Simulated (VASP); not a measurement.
# A slab model of a single sheet of Bi2Se3, part 3 of 3

Wanted: how a single sheet of Bi2Se3 relaxes, and what it costs to take an electron out.

VASP 6.6.1; PBE with D3(BJ); plane waves and PAW (Se, Bi).

So far. Step 2 (Relaxing the slab): The run ended after 3 ionic steps, 0.003 eV below its first step, once the forces on the free atoms met EDIFFG = -0.03. Step 3 (Potential and states of the slab): The vacuum level lies 5.97 eV above the highest filled level at the upper face; both faces agree, as the slab has next to no dipole.

## Step 4: Tunnelling image, filled states within 1 eV

A partial density over this window, at constant height above the top atom, is the Tersoff-Hamann picture of a tunnelling image.

Input file INCAR:

```
SYSTEM = Bi2Se3
PREC = Normal
ENCUT = 300
EDIFF = 1E-05
NELM = 120
ISMEAR = 0
SIGMA = 0.05
LREAL = .FALSE.
ALGO = Fast
GGA = PE
IVDW = 12
NBANDS = 30
LWAVE = .FALSE.
LCHARG = .FALSE.
ISTART = 1
LPARD = .TRUE.
NBMOD = -2
EINT = -2.723 -1.703
LSEPB = .FALSE.
LSEPK = .FALSE.
```

Input file POSCAR:

```
Bi2Se3
1.0
    4.1430000000      0.0000000000      0.0000000000
   -2.0715000000      3.5879432480      0.0000000000
    0.0000000000      0.0000000000     21.9661842666
Se Bi
3 2
Direct
    0.3333333330      0.6666666670      0.6590009132
    0.6666666670      0.3333333330      0.5000000000
    0.0000000000      0.0000000000      0.3409990868
    0.0000000000      0.0000000000      0.5874829861
    0.3333333330      0.6666666670      0.4125170139
```

Input file KPOINTS:

```
Automatic mesh
0
Gamma
9 9 1
0 0 0
```

PAW data sets: Se and Bi (PBE family, release 64).

The WAVECAR or CHGCAR of an earlier step is read.

Command:

```
$ mpirun -np 2 vasp_std
```

The program printed:

```text
[banner, memory and clock lines left out]
running    2 mpi-ranks, on    1 nodes
 distrk:  each k-point on    2 cores,    1 groups
 distr:  one band on    1 cores,    2 groups

 POSCAR found type information on POSCAR SeBi
 POSCAR found :  2 types and       5 ions
 LDA part: xc-table for (Slater+PW92), standard interpolation
 found WAVECAR, reading the header
 POSCAR, INCAR and KPOINTS ok, starting setup
 FFT: planning ... GRIDC
 FFT: planning ... GRID_SOFT
 FFT: planning ... GRID
 reading WAVECAR
 the WAVECAR file was read successfully
Calculating partial charge density.
NDMOD =  -2
Energy range energy from INCAR:   -2.723  -1.703
No KPOINTS given: use all of them.

*****************************************************
* Parameters from pardens
*****************************************************

NBMOD is set to  -2
Selected energy range (EINT)   -2.7230  -1.7030
Selected all k-points to calculate charge density.
k-point no.    1; bands inside the range    4
  11  12  13  14
k-point no.    2; bands inside the range    3
  12  13  14
k-point no.    3; bands inside the range    3
  12  13  14
k-point no.    4; bands inside the range    2
  13  14
k-point no.    5; bands inside the range    2
  13  14
k-point no.    6; bands inside the range    3
  12  13  14
k-point no.    7; bands inside the range    3
  12  13  14
k-point no.    8; bands inside the range    2
  13  14
k-point no.    9; bands inside the range    2
  13  14
k-point no.   10; bands inside the range    3
  12  13  14
k-point no.   11; bands inside the range    2
  13  14
k-point no.   12; bands inside the range    2
  13  14
Finished calculating partial charge density.
VASP will stop now.
```

The job ended after 1.6 s (2 MPI ranks of AMD EPYC 7R43, shared host).

OUTCAR, selected parts (step 4):

```text
 Found     12 irreducible k-points:

   NELECT =      28.0000    total number of electrons

[... 9 parts as in an earlier step ...]
```

Local density of states in the window along a and b. Constant height, 2.5 Å above the top atom.

Ten even steps from '0' (0.17 × 1e-3 e/Å³) to '9' (1.29 × 1e-3 e/Å³), each cell a mean:
```
000000111222333444444333221110000000
000001122334445555554443322110000000
000112233445566666665543322110000000
011122344566777777766544322110000000
112233456678888888766544322110000000
122344567889999988766543321110000001
223445678899999988765443221100000011
233456788999999887655432211000000112
334566788999998876544322110000001112
344566788888887665433221100000001122
344566777777766554332111000000001122
334556666666554433221100000000011122
334445555554443322111000000000011122
233344444433322211100000000000001122
222333333222211110000000000000001112
122222222211111000000000000000001111
111111111111000000000000000000000011
000000000000000000000000000000000000
000000000000000000000000000000000000
000000000000011111111111111000000000
000000000011111122222221111100000000
000000001111222233333222211110000000
```
Columns: along a (fractional) from 0 to 0.972; rows upwards: along b (fractional) from 0 to 0.972.

Partial charge density in the ca plane at fractional y = 0.000, with atoms of Se and Bi within 0.2 Å of it. It is the smooth field of the valence electrons, not physical close to the nuclei.

Ten even steps from '0' (-0.12 Å⁻³) to '9' (0.17 Å⁻³), each cell a mean:
```
44444444444444445796389654444444555554444444
44444444444444444689997544444444455544444444
44444444444444444567775444444554444444444444
44444444444444444445554444445665444444555544
44444444444444444444444444456666544445565544
44444444444444444444444444456776544445666544
44444444444444444444444444455665544445555544
44444444444444444456665444445555444444455444
44444444444444444578886544444444455444444444
44444444444444445798798654444444555544444444
44444444444444445794069754444444555554444444
```
Columns run along c (16.0 Å, from fractional 0.01 to 0.74 of the cell), rows up along a (4.1 Å). Atoms in or near the plane, at fractional coordinates: Se at (0.34, 0.00), Bi at (0.59, 0.00).

Shared out to the nearest atoms, the partial charge density (by size) has 86 % on Se; its largest share on one atom is 31 % (Se2), and it takes 3 of the 5 atoms to pass 80 %.

Between its 5th and 95th percentile the partial density varies by a factor of 5.9, which sets the contrast of the image.

## Step 5: Tunnelling image, empty states within 1 eV

A partial density over this window, at constant height above the top atom, is the Tersoff-Hamann picture of a tunnelling image.

INCAR: that of step 4 with these lines changed.

```diff
@@ -17,3 +17,3 @@
 NBMOD = -2
-EINT = -2.723 -1.703
+EINT = -0.858 0.161
 LSEPB = .FALSE.
```

POSCAR is that of step 4.

KPOINTS is that of step 4.

The run starts from files that an earlier step left in the folder.

Command:

```
$ mpirun -np 2 vasp_std
```

The program printed:

```text
[banner, memory and clock lines left out]
 POSCAR found type information on POSCAR SeBi
 POSCAR found :  2 types and       5 ions
 LDA part: xc-table for (Slater+PW92), standard interpolation
 found WAVECAR, reading the header
 POSCAR, INCAR and KPOINTS ok, starting setup
 FFT: planning ... GRIDC
 FFT: planning ... GRID_SOFT
 FFT: planning ... GRID
 reading WAVECAR
 the WAVECAR file was read successfully
Calculating partial charge density.
NDMOD =  -2
Energy range energy from INCAR:   -0.858   0.161
No KPOINTS given: use all of them.

NBMOD is set to  -2
Selected energy range (EINT)   -0.8580   0.1610
Selected all k-points to calculate charge density.
k-point no.    1; bands inside the range    1
  15
k-point no.    2; bands inside the range    1
  15
k-point no.    3; bands inside the range    1
  15
k-point no.    4; bands inside the range    1
  15
k-point no.    5; bands inside the range    1
  15
k-point no.    6; bands inside the range    0

k-point no.    7; bands inside the range    0

k-point no.    8; bands inside the range    0

k-point no.    9; bands inside the range    0

k-point no.   10; bands inside the range    0

k-point no.   11; bands inside the range    0

k-point no.   12; bands inside the range    0

Finished calculating partial charge density.
VASP will stop now.

[... 2 parts as in an earlier step ...]
```

Elapsed: 1.6 s, on 2 MPI ranks; 2.2 s of CPU time.

OUTCAR, selected parts (step 5):

```text
   NELECT =      28.0000    total number of electrons

[... 9 parts as in an earlier step ...]

[... 1 further part left out ...]
```

Local density of states in the window along a and b. Constant height, 2.5 Å above the top atom.

Ten even steps from '0' (0.78 × 1e-4 e/Å³) to '9' (2.65 × 1e-4 e/Å³), each cell a mean:
```
000000111223334444444433222111000000
000011122334455555555443322111000000
000112233445566666665544322111000000
011123345566777777766544322111000000
112234456678888888776544322110000000
122345567889999988766543322110000011
223455678899999988765443221110000111
234456788999999887665433211100001112
334567788999998876554332111100011122
345567788888887765443221110000111122
345566777877776554432211100000111223
344556666666655443222111000000111223
334455555555443332211100000000111222
333344444443332221110000000000111222
222333333322221111100000000000111122
222222222221111110000000000000111111
111111111111110000000000000000011111
001111100000000000000000000000000000
000000000000001111111111111100000000
000000000000111111111111111110000000
000000000011112222222222211110000000
000000001112222333333332221111000000
```
Columns: along a (fractional) from 0 to 0.972; rows upwards: along b (fractional) from 0 to 0.972.

Partial charge density in the ca plane at fractional y = 0.000, with atoms of Se and Bi within 0.2 Å of it. It is the smooth field of the valence electrons, not physical close to the nuclei.

Values in units of 1e-2 Å⁻³, 6 rows by 16 columns, each cell a mean:
```
 0.0  0.0  0.0  0.0  0.0  0.1  0.5  1.0  1.3  0.2  0.3  1.0  0.1  1.4  0.8  0.1
 0.0  0.0  0.0  0.0  0.0  0.1  0.2  0.3  0.3  0.3  0.2  0.4  0.6  0.7  0.3  0.1
 0.0  0.0  0.0  0.0  0.0  0.0  0.1  0.4  0.8  0.5  0.2  0.1  0.2  0.3  0.2  0.1
 0.0  0.0  0.0  0.0  0.0  0.0  0.1  0.3  0.6  0.5  0.2  0.1  0.3  0.3  0.2  0.1
 0.0  0.0  0.0  0.0  0.0  0.1  0.3  0.5  0.4  0.3  0.2  0.6  0.7  1.0  0.4  0.1
 0.0  0.0  0.0  0.0  0.0  0.1  0.6  1.0  1.7  0.2  0.3  1.1 -0.3  1.3  0.9  0.1
```
Columns run along c (16.0 Å, from fractional 0.01 to 0.74 of the cell), rows up along a (4.1 Å). Atoms in or near the plane, at fractional coordinates: Se at (0.34, 0.00), Bi at (0.59, 0.00).

Shared out to the nearest atoms, the partial charge density (by size) has 53 % on Bi; its largest share on one atom is 26 % (Bi4), and it takes 4 of the 5 atoms to pass 80 %.

Between its 5th and 95th percentile the partial density varies by a factor of 2.8, which sets the contrast of the image.

## Step 6: Derived quantities

This step: slab, PBE + D3(BJ); plane waves and PAW (VASP 6.6.1).

No new run; the numbers come from the runs before.

This step gave:

```yaml
ionisation_potential_at_the_upper_face: 5.973 eV
```

## Step 7: What came out

```yaml
ionisation_potential_of_the_slab: 5.97 eV
```

In words: The ionisation potential is 5.97 eV at both faces. The atom that ends on top (Se) moved outwards by 0.01 Å, counted from the mean of all atoms. Semilocal band edges put the ionisation potential too low and the gap too small. Spin-orbit coupling is left out, which matters for the heavy elements here. The cell in the plane was kept as given and was not relaxed here. The slab has a gap, so the level below the vacuum is counted from the highest filled level.

[Lines on the potential files, build, host, timing and source positions are cut from VASP's logs without a mark.]

[Logs are printed without paths, hosts, clocks, repeated set-up lines and the standing remarks that a program may print on its own settings, such as how far it seeks lower states.]

[Hosts, paths, dates, database ids (printed as entryN), source tags and the programs' standing remarks are cut or masked in the printed files.]

[In band tables of VASP the shares of atoms and orbitals are scaled to a sum of 1 inside the atoms' spheres.]

[Runs that stopped without an error message from VASP are left out.]
